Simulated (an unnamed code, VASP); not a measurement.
## BePd in two plane-wave programs

Aim: how closely do two programs agree when they are given the same cell, functional and k mesh? The cell is taken from a series of runs on this material, whose earlier steps may have relaxed, scaled, displaced or heated it; both programs get it as it stands.

Program: the unnamed code. Level of theory: plane waves, with VASP 6.6.1 beside it; PBEsol with D3(BJ). Results are calculated unless marked as measured.

## (1) The structure

The structure is cubic, space group Pm-3m (No. 221). Conventional cell: a = 2.813 Å, b = 2.813 Å, c = 2.813 Å, α = 90.00°, β = 90.00°, γ = 90.00°. Be has 8 Pd at 2.44 Å nearest. Pd has 8 Be at 2.44 Å nearest. Farther neighbours are not listed.

Structure file:

```
Be Pd
1.0
     2.81300    0.00000    0.00000
     0.00000    2.81300    0.00000
     0.00000    0.00000    2.81300
Be Pd
1 1
Direct
  0.00000 0.00000 0.00000
  0.50000 0.50000 0.50000
```

## (2) VASP: relaxation of cell and atoms, PBEsol with D3(BJ)

The relaxed volume is the usual yardstick between codes: in a stiff, nearly cubic crystal its relative difference is about their pressure difference at one cell divided by the bulk modulus.

Lines of VASP's logs that name or quote its potential files are left out.

The input, INCAR:

```
SYSTEM = BePd
PREC = Accurate ; ENCUT = 600
EDIFF = 1E-7 ; ISMEAR = 0
SIGMA = 0.1 ; LREAL = .FALSE.
LASPH = .TRUE. ; NELM = 100
ALGO = Normal ; ISIF = 3
LWAVE = .FALSE. ; LCHARG = .FALSE.
GGA = PS ; IVDW = 12
IBRION = 2 ; NSW = 80
EDIFFG = -0.005
```

The input, POSCAR:

```
BePd
1.0
    2.8130000000      0.0000000000      0.0000000000
    0.0000000000      2.8130000000      0.0000000000
    0.0000000000      0.0000000000      2.8130000000
Be Pd
1 1
Direct
    0.0000000000      0.0000000000      0.0000000000
    0.5000000000      0.5000000000      0.5000000000
```

The input, KPOINTS:

```
regular mesh
0
G
  12 12 12
  0 0 0
```

PAW data sets: Be and Pd (PBE family, release 64).

On the command line:

```sh
$ mpirun -np 1 vasp_std > vasp.out
```

Numbers of over 12 decimals in the logs are rounded to 6 here.

Output:

```text
[banner, memory and clock lines left out]
POSCAR found type information on POSCAR BePd
 POSCAR found :  2 types and       2 ions
|                                                                             |
|                                                                             |
|     You enforced a specific xc type in the INCAR file but a different       |
|     [... a line on the potential file left out ...]
|     I HOPE YOU KNOW WHAT YOU ARE DOING!                                     |
|                                                                             |

 LDA part: xc-table for (Slater+PW92), standard interpolation
 POSCAR, INCAR and KPOINTS ok, starting setup
 FFT: planning ... GRIDC
 FFT: planning ... GRID_SOFT
 FFT: planning ... GRID
 WAVECAR not read
 entering main loop
N       E                     dE             d eps       ncg     rms          rms(c)
DAV:   1     0.510109390969E+02    0.51011E+02   -0.71453E+03  1688   0.129E+03
DAV:   2    -0.112048695057E+02   -0.62216E+02   -0.59114E+02  1752   0.224E+02
DAV:   3    -0.122209335836E+02   -0.10161E+01   -0.10106E+01  2020   0.325E+01
DAV:   4    -0.122282301246E+02   -0.72965E-02   -0.72954E-02  1848   0.288E+00
DAV:   5    -0.122283587767E+02   -0.12865E-03   -0.12865E-03  1994   0.415E-01    0.105E+01
DAV:   6    -0.113398165025E+02    0.88854E+00   -0.92460E+00  1714   0.273E+01    0.316E+00
DAV:   7    -0.112239348641E+02    0.11588E+00   -0.69317E-01  1696   0.837E+00    0.172E+00
DAV:   8    -0.112076582966E+02    0.16277E-01   -0.69526E-03  1844   0.757E-01    0.490E-01
DAV:   9    -0.112061689613E+02    0.14893E-02   -0.75547E-04  1960   0.197E-01    0.226E-02
DAV:  10    -0.112061821024E+02   -0.13141E-04   -0.21184E-05  1876   0.495E-02    0.133E-02
DAV:  11    -0.112061809357E+02    0.11667E-05   -0.47844E-07  2116   0.838E-03    0.133E-03
DAV:  12    -0.112061807543E+02    0.18138E-06   -0.59539E-08   958   0.200E-03    0.819E-04
DAV:  13    -0.112061807826E+02   -0.28255E-07   -0.75116E-09   892   0.951E-04
   1 F= -.12111687E+02 E0= -.12108929E+02  d E =-.121117E+02
       N       E                     dE             d eps       ncg     rms          rms(c)
DAV:   1    -0.126450331551E+02   -0.14389E+01   -0.24721E+01  1712   0.566E+01    0.102E+01
DAV:   2    -0.112172863603E+02    0.14277E+01   -0.11917E+01  1686   0.330E+01    0.226E+00
DAV:   3    -0.111273526667E+02    0.89934E-01   -0.48422E-01  1688   0.738E+00    0.731E-01
DAV:   4    -0.111179561896E+02    0.93965E-02   -0.16260E-02  1806   0.935E-01    0.295E-01
DAV:   5    -0.111176910522E+02    0.26514E-03   -0.36225E-03  1778   0.357E-01    0.683E-02
DAV:   6    -0.111178952519E+02   -0.20420E-03   -0.18539E-04  2068   0.117E-01    0.101E-02
DAV:   7    -0.111178987927E+02   -0.35407E-05   -0.39643E-06  2074   0.244E-02    0.319E-03
DAV:   8    -0.111178986897E+02    0.10297E-06   -0.13792E-07  1566   0.295E-03    0.417E-04
DAV:   9    -0.111178986838E+02    0.58930E-08   -0.96095E-09   852   0.122E-03
   2 F= -.12116381E+02 E0= -.12113762E+02  d E =-.469384E-02
       N       E                     dE             d eps       ncg     rms          rms(c)
DAV:   1    -0.115407362533E+02   -0.42284E+00   -0.55810E+00  1712   0.272E+01    0.398E+00
DAV:   2    -0.112189203632E+02    0.32182E+00   -0.28529E+00  1692   0.159E+01    0.133E+00
DAV:   3    -0.111948255385E+02    0.24095E-01   -0.12693E-01  1696   0.350E+00    0.635E-01
DAV:   4    -0.111926844540E+02    0.21411E-02   -0.74304E-03  1780   0.564E-01    0.652E-02
DAV:   5    -0.111926051858E+02    0.79268E-04   -0.24087E-04  1776   0.155E-01    0.508E-02
DAV:   6    -0.111926336803E+02   -0.28494E-04   -0.22962E-05  1978   0.392E-02    0.402E-03
DAV:   7    -0.111926336455E+02    0.34791E-07   -0.12651E-06  2034   0.114E-02    0.161E-03
DAV:   8    -0.111926337018E+02   -0.56258E-07   -0.31744E-08   916   0.200E-03
   3 F= -.12145909E+02 E0= -.12143091E+02  d E =-.342225E-01
[... lines that VASP prints between these steps are left out, but for these:]
 reached required accuracy - stopping structural energy minimisation
```

Parts of OUTCAR (step 2):

```text
 ion  position               nearest neighbor table
   1  0.000  0.000  0.000-   2 2.44   2 2.44   2 2.44   2 2.44   2 2.44   2 2.44   2 2.44   2 2.44

   2  0.500  0.500  0.500-   1 2.44   1 2.44   1 2.44   1 2.44   1 2.44   1 2.44   1 2.44   1 2.44

----------------------------------------------------------------------------------------

  volume of cell :      22.2592

  direct lattice vectors                    reciprocal lattice vectors
     2.813000000  0.000000000  0.000000000     0.355492357  0.000000000  0.000000000
     0.000000000  2.813000000  0.000000000     0.000000000  0.355492357  0.000000000
     0.000000000  0.000000000  2.813000000     0.000000000  0.000000000  0.355492357

 Following reciprocal coordinates:
            Coordinates               Weight
  0.000000  0.000000  0.000000      1.000000
  0.083333  0.000000  0.000000      6.000000
  0.166667  0.000000  0.000000      6.000000
  0.250000  0.000000  0.000000      6.000000
  0.333333  0.000000  0.000000      6.000000
  0.416667  0.000000  0.000000      6.000000
  0.500000  0.000000  0.000000      3.000000
  0.083333  0.083333  0.000000     12.000000
  0.166667  0.083333  0.000000     24.000000
  0.250000  0.083333  0.000000     24.000000
  0.333333  0.083333  0.000000     24.000000
  0.416667  0.083333  0.000000     24.000000
  0.500000  0.083333  0.000000     12.000000
  0.166667  0.166667  0.000000     12.000000
  0.250000  0.166667  0.000000     24.000000
  0.333333  0.166667  0.000000     24.000000
  0.416667  0.166667  0.000000     24.000000
[...]
8      20.5320      0.00000
      9      20.5320      0.00000
     10      22.1628      0.00000

 k-point     7 :       0.5000    0.0000    0.0000
  band No.  band energies     occupation
      1       3.1233      2.00000
      2       5.0905      2.00000
      3       5.6749      2.00000
      4       6.4364      2.00000
      5       6.4364      2.00000
      6       8.2775      2.00000
      7      10.5882      0.79199
      8      21.1435      0.00000
      9      21.1435      0.00000
     10      21.9774      0.00000

 k-point     8 :       0.0833    0.0833    0.0000
  band No.  band energies     occupation
      1       0.7487      2.00000
      2       4.6524      2.00000
      3       4.6981      2.00000
      4       7.8283      2.00000
      5       7.9387      2.00000
      6       8.0430      2.00000
      7      15.5147      0.00000
      8      15.9933      0.00000
      9      16.5354      0.00000
     10      25.0982      0.00000

 k-point     9 :       0.1667    0.0833    0.0000
  band No.  band energies     occupation
      1       1.1435      2.00000
      2       4.7518      2.00000
      3       4.9053      2.00000
      4       7.4614      2.00000
      5       7.6175      2.00000
      6       8.0460      2.00000
      7      14.4435      0.00000
      8      16.5592      0.00000
      9      17.2418      0.00000
     10      24.6198      0.00000

 [... further k-points ...]

------------------------ aborting loop because EDIFF is reached ----------------------------------------

 Edisp (eV)   -0.95328

 E8    (eV) :    -0.6040

  FORCE on cell =-STRESS in cart. coord.  units (eV):
  Direction    XX          YY          ZZ          XY          YZ          ZX
  --------------------------------------------------------------------------------------
  augment    73.28084    73.28084    73.28084    -0.00000    -0.00000    -0.00000
  -------------------------------------------------------------------------------------
  Total      -0.00780    -0.00780    -0.00780    -0.00000     0.00000    -0.00000
  in kB      -0.59089    -0.59089    -0.59089    -0.00000     0.00000    -0.00000
  external pressure =       -0.59 kB  Pullay stress =        0.00 kB

 VOLUME and BASIS-vectors are now :
 -----------------------------------------------------------------------------
  energy-cutoff  :      600.00
  volume of cell :       21.16
      direct lattice vectors                 reciprocal lattice vectors
     2.765884037  0.000000000 -0.000000000     0.361548057 -0.000000000 -0.000000000
     0.000000000  2.765884037  0.000000000    -0.000000000  0.361548057 -0.000000000
     0.000000000  0.000000000  2.765884037     0.000000000 -0.000000000  0.361548057

 POSITION                                       TOTAL-FORCE (eV/Angst)
 -----------------------------------------------------------------------------------
      0.00000      0.00000      0.00000         0.000000     -0.000000      0.000000
      1.38294      1.38294      1.38294        -0.000000      0.000000      0.000000
 -----------------------------------------------------------------------------------
    total drift:                                0.000000     -0.000000     -0.000000

  FREE ENERGIE OF THE ION-ELECTRON SYSTEM (eV)
  ---------------------------------------------------
  free  energy   TOTEN  =       -12.1459093251 eV

  energy  without entropy=      -12.1402728086  energy(sigma->0) =      -12.14309107

 reached required accuracy - stopping structural energy minimisation

[... 15 further parts left out ...]
```

CONTCAR:

```
BePd
   1.00000000000000
     2.7658840372274396    0.0000000000000000   -0.0000000000000000
     0.0000000000000000    2.7658840372274396    0.0000000000000000
     0.0000000000000000    0.0000000000000000    2.7658840372274396
  Be              Pd
     1     1
Direct
     0.0000000000000000    0.0000000000000000    0.0000000000000000
     0.5000000000000000    0.5000000000000000    0.5000000000000000
```

## (3) the unnamed code: relaxation of cell and atoms, PBEsol with D3(BJ)

The unnamed code runs on its default PAW (the set named soft_2) files.

The same cell, functional, mesh and smearing now go to the unnamed code, which takes its cutoff from its data sets.

The input, input.yaml:

```yaml
crystal:
  lattice:
    - [2.813, 0.0, 0.0]
    - [0.0, 2.813, 0.0]
    - [0.0, 0.0, 2.813]
  atoms:
    - { symbol: Be, position: [0.0, 0.0, 0.0] }
    - { symbol: Pd, position: [0.5, 0.5, 0.5] }
kpoints:
  mp_grid: { grid: [12, 12, 12] }
hamiltonian:
  xc: pbesol
  dispersion: d3bj
scf:
  occupations: { method: gaussian, width: 0.1 }
output:
  forces: true
  stress: true
  eigenvalues: true
relax:
  adjacent_minimum: "off"
  f_tol: 0.005
  max_steps: 60
  cell: { stress_tol: 0.03 }
```

On the command line:

```sh
$ dft run input.yaml --threads 4 --pin off --max-ram 8192MiB --backend cpu --events-out ev --progress --plain --runs-dir out
```

Output:

```text
Engine: dft, aarch64-unknown-linux-gnu
Pseudopotentials: kind: paw
Pseudopotential: Be, paw, valence charge 2, recommended cutoff 420 eV (normal), Be.paw
Pseudopotential: Pd, paw, valence charge 18, recommended cutoff 420 eV (normal), Pd.paw
Functional definition: PBEsol
  exchange = pbesol_x
  correlation = pbesol_c
Crystal: 2 atoms, lattice volume = 22.259 Å³
Basis set: ecut = 420 eV, 461 PW (Γ), exchange–correlation on 40×40×40 points (8 copies of the dense FFT grid, shifted against one another)
Bands: 14, of which v1, the nominal top of the filled ones, is band 10 counted from 1 (9 counted from 0)
Symmetry: 48 space group operations
Space group: Pm-3m (ITA 221), of the structure as read, at distance tolerance 2.8e-5 Å
k-points: 84 of 1728
Non-local potential: Be, projectors of the file, l = 0: 2, l = 1: 2, l = 2: 1
Non-local potential: Pd, projectors of the file, l = 0: 2, l = 1: 2, l = 2: 2, l = 3: 1
PAW form: soft (Blöchl's): semilocal exchange-correlation on the pseudo side does not see the compensation charge
PAW frozen core: Be, regenerated for the run's functional, and the local potential with it (the file was generated under x = pbe(κ = 0.804, μ = 0.219515), c = pbe(β = 0.066725))
PAW frozen core: Pd, regenerated for the run's functional, and the local potential with it (the file was generated under x = pbe(κ = 0.804, μ = 0.219515), c = pbe(β = 0.066725))
PAW one-centre angular grid: Be, 110 points (default); XC on 64 Gauss nodes
PAW one-centre angular grid: Pd, 590 points (default); XC on 64 Gauss nodes
Initial density: superposition of atomic densities (neutral atoms: chi_scale 0, normalization atom), corrected by the library's trained network
Initial wavefunctions: pseudopotential atomic-orbital guess
Functional: x = pbesol(κ = 0.804, μ = 0.123457), c = pbesol(β = 0.046)
SCF iter   1: F=—  HF=-6999.151787 eV  |F-HF|=—  |Δ(HF+E_count)|=         —  Δρ=8.82e-3  dr2=1.76e-2  ethr=1.77e-3  ⟨swp⟩=5.0  Hψ=6669  notcnv=0
preconditioner: auto → none  [metal: Δε(μ)=0.005 eV  Ē_g=10.781 eV  σ=0.100 eV  W_gap=0.03  n_scr=6 (ndim 8)  ℏωp=27.3 eV  f_vac=0.000  D(μ)=1.17/eV (n_scr^D=6)  sad-step TF]
SCF iter   2: F=—  HF=-6999.148830 eV  |F-HF|=—  |Δ(HF+E_count)|=   2.96e-3  Δρ=4.65e-3  dr2=5.26e-3  ethr=8.79e-5  ⟨swp⟩=1.0  Hψ=1848  notcnv=0
SCF iter   3: F=—  HF=-6999.147687 eV  |F-HF|=—  |Δ(HF+E_count)|=   1.14e-3  Δρ=2.87e-4  dr2=8.92e-6  ethr=2.63e-5  ⟨swp⟩=2.6  Hψ=1627  notcnv=0
SCF iter   4: F=—  HF=-6999.147664 eV  |F-HF|=—  |Δ(HF+E_count)|=   2.30e-5  Δρ=4.27e-5  dr2=9.71e-8  ethr=4.46e-8  ⟨swp⟩=2.6  Hψ=1970  notcnv=0
iter 5 did not close the SCF: its close was put off for the readings that it lacked (scf_convergence_deferred on its scf_iter line)
SCF iter   5: F=-6999.147664 eV  HF=-6999.147664 eV  |F-HF|=1.66e-10  |Δ(HF+E_count)|=   7.56e-8  Δρ=2.40e-6  dr2=4.69e-10  ethr=4.86e-10  ⟨swp⟩=2.0  Hψ=1684  notcnv=0
SCF iter   6: F=-6999.147664 eV  HF=-6999.147664 eV  |F-HF|=9.09e-13  |Δ(HF+E_count)|=  2.04e-10  Δρ=1.19e-7  dr2=1.38e-12  ethr=2.35e-12  ⟨swp⟩=1.4  Hψ=3633  notcnv=0
SCF 1 converged in 6 iterations: F = -6999.147664 eV  dr2 = 1.38e-12
  greatest PAW one-centre occupation: 0.999 electrons in one spin orbital (limit 2), on the Pd atom at site 1 (counted from 0), in its partial waves of l = 0
relax step   1: F+E_penalty+E_count = -6999.14766405 eV  Δ(F+E_penalty+E_count) = +0.000e0 eV  max|allowed force component| = 2.467e-29 eV/Å  Δτ_max = 0.0000 Å  P = -9.518 GPa  Ω = 22.259 Å³  (6 SCF iters, dr2 threshold 1.00e-7 eV, accepted)
[...]
relax step   2: F+E_penalty+E_count = -6999.18160733 eV  Δ(F+E_penalty+E_count) = -3.394e-2 eV  max|allowed force component| = 4.240e-30 eV/Å  Δτ_max = 0.0000 Å  P = +2.124 GPa  Ω = 20.927 Å³  energy of the carried Pulay correction = +3.641e-4 eV  (6 SCF iters, dr2 threshold 2.00e-7 eV, accepted)
[...]
relax step   3: F+E_penalty+E_count = -6999.18291222 eV  Δ(F+E_penalty+E_count) = -1.305e-3 eV  max|allowed force component| = 2.054e-30 eV/Å  Δτ_max = 0.0000 Å  P = -0.200 GPa  Ω = 21.158 Å³  energy of the carried Pulay correction = +2.994e-4 eV  (6 SCF iters, dr2 threshold 2.00e-7 eV, accepted)
[...]
relax step   4: F+E_penalty+E_count = -6999.18293064 eV  Δ(F+E_penalty+E_count) = -1.842e-5 eV  max|allowed force component| = 1.870e-29 eV/Å  Δτ_max = 0.0000 Å  P = -0.004 GPa  Ω = 21.138 Å³  energy of the carried Pulay correction = +3.050e-4 eV  (6 SCF iters, dr2 threshold 1.00e-7 eV, accepted)
[...]
relax step   5: F+E_penalty+E_count = -6999.18257347 eV  Δ(F+E_penalty+E_count) = +3.572e-4 eV  max|allowed force component| = 2.156e-29 eV/Å  Δτ_max = 0.0000 Å  P = +0.011 GPa  Ω = 21.138 Å³  stress off target by 1.10e-2 GPa  SCF on the basis re-selected at this cell (its energy is not comparable with the rows above)  (6 SCF iters)
basis re-selected at this cell: Δ(F+E_penalty+E_count) = +3.572e-4 eV, ΔP = +0.015 GPa vs the last step (what re-selecting the basis moved, of the pressure what is left beyond the Pulay correction that the steps carried, after the strain that the cell walked since its last selection, with what the two solves' SCF thresholds leave and, on support functions, any second-order correction that the steps lacked; it is no m [...]
SCF converged after 6 iterations
Free energy (F): -6999.182573 eV
Harris-Foulkes:  -6999.182573 eV  (|F-HF|=9.09e-13)
Internal energy: -6999.176945 eV  (E = F + TS)
E sigma→0 (E₀):  -6999.179759 eV
Entropy (-TS):   -0.005628 eV (-2.814 meV/atom)
Fermi energy:    17.967444 eV
--- Per-component energies (eV) ---
  E_band       = -173.601690
  E_kinetic    = 536.101733
  E_local      = -2137.601410  (includes V_loc(G=0)·N_el)
  E_nonlocal   = 221.984034
  E_hartree    = 885.431695
  E_xc         = -189.161705
  E_vxc        = -234.487518  (∫ρ·V_xc dr)
  E_paw        = -3741.600646  (= ΣΔE_a)
  E_vpaw       = -330.462115  (= ΣTr[D̂ρ^β])
  E_aug_tail   = 0.000201  (compensation charges beyond the density's cutoff)
  E_ewald      = -2573.688387
  E_disp       = -0.954515  (pairwise vdW)
  E_core_change = 0.312055  (= ΣΔE_core)
  E_smearing   = -0.005628  (= −TS)
  E_closure    = 0.000000  (closes the sum)
  Σ components = -6999.182573   (vs F -6999.182573, Δ=0.00e0)
--- Forces (eV/Å), atoms counted from 1 ---
  atom   1  Be    -0.00000000     0.00000000    -0.00000000
  atom   2  Pd    -0.00000000    -0.00000000     0.00000000
  max |Σ_I F_I| component: 4.10e-29 eV/Å
--- Stress (GPa, compression-positive) ---
        0.010998      -0.000000       0.000000
       -0.000000       0.010998      -0.000000
        0.000000      -0.000000       0.010998
  P = ⅓ Tr σ = 0.0110 GPa (0.110 kbar)
--- Band table (eV; the first three rows and the last of 84) ---
  k-point 0: bands = [... 6 lower, 11.9524, 15.5161, 15.5161, 15.5161, 23.3958, 23.3958, 23.3958, 32.6017]
  k-point 1: bands = [... 6 lower, 12.0286, 15.3701, 15.3701, 15.5263, 22.8846, 23.6678, 23.6678, 32.3328]
  k-point 2: bands = [... 6 lower, 12.2422, 15.0049, 15.0049, 15.5545, 21.6945, 24.4111, 24.4111, 31.6480]
  k-point 83: bands = [... 6 lower, 11.1187, 16.7219, 16.7219, 22.9132, 23.6540, 23.6540, 23.6540, 24.9922]
--- Relaxed structure (4 steps of the walk, 4 accepted, 1 SCFs on fresh bases) ---
  F+E_penalty+E_count = -6999.18257347 eV   max|allowed force component| = 2.156e-29 eV/Å   (the final SCF, on the basis selected at the relaxed cell)
  cell:  # Å, volume = 21.1378 Å³
    - [2.764946, 0, 0]
    - [0, 2.764946, 0]
    - [0, 0, 2.764946]
  atoms:
    - { symbol: Be, position: [0, 0, 0] }
    - { symbol: Pd, position: [0.500000, 0.500000, 0.500000] }
```

The job ended after 2.2 s (4 threads of Arm Neoverse V2, shared host; peak memory 0.31 GiB).

## (4) Differences

Known differences besides the potentials themselves: the data sets hold 20 valence electrons in the unnamed code (on its default PAW (the set named soft_2) files) and 12 in VASP; the cutoff is 420 eV in the unnamed code and 600 eV in VASP; the unnamed code makes its cores anew for this functional, VASP keeps those of its PBE data sets; the unnamed code adds a Pulay correction to the stress that steers its cell, VASP none. Total energies have different zeros and are not compared.

The two programs side by side:

```csv
quantity,unnamed code,VASP,difference
volume (Å³),21.14,21.16,-0.10 %
"edge a after relaxation, in the typed setting (Å)",2.765,2.766,-0.04 %
```

## (5) Outcome

```json
{
  "difference in volume (relaxation of cell and atoms, PBEsol with D3(BJ))": "-0.10 %"
}
```

The difference in volume is -0.10 % (relaxation of cell and atoms, PBEsol with D3(BJ)), within the 1.2 % picked in this series as the mark of a large difference, as far as the stopping tolerances let one tell. The data sets hold unlike numbers of valence electrons (20 in the unnamed code and 12 in VASP), so part of the differences may come from the potentials. Such differences can come from data sets, numerical settings and the points named under the comparisons, not from the functional's error against experiment.

[Lines on the potential files, build, host, timing and source positions are cut from VASP's logs without a mark.]

[Logs are printed without paths, hosts, clocks, repeated set-up lines and the standing remarks that a program may print on its own settings, such as how far it seeks lower states.]

[Hosts, paths, dates, database ids (printed as entryN), source tags and the programs' standing remarks are cut or masked in the printed files.]

[VASP runs that did not converge can be left out without a line of their own.]
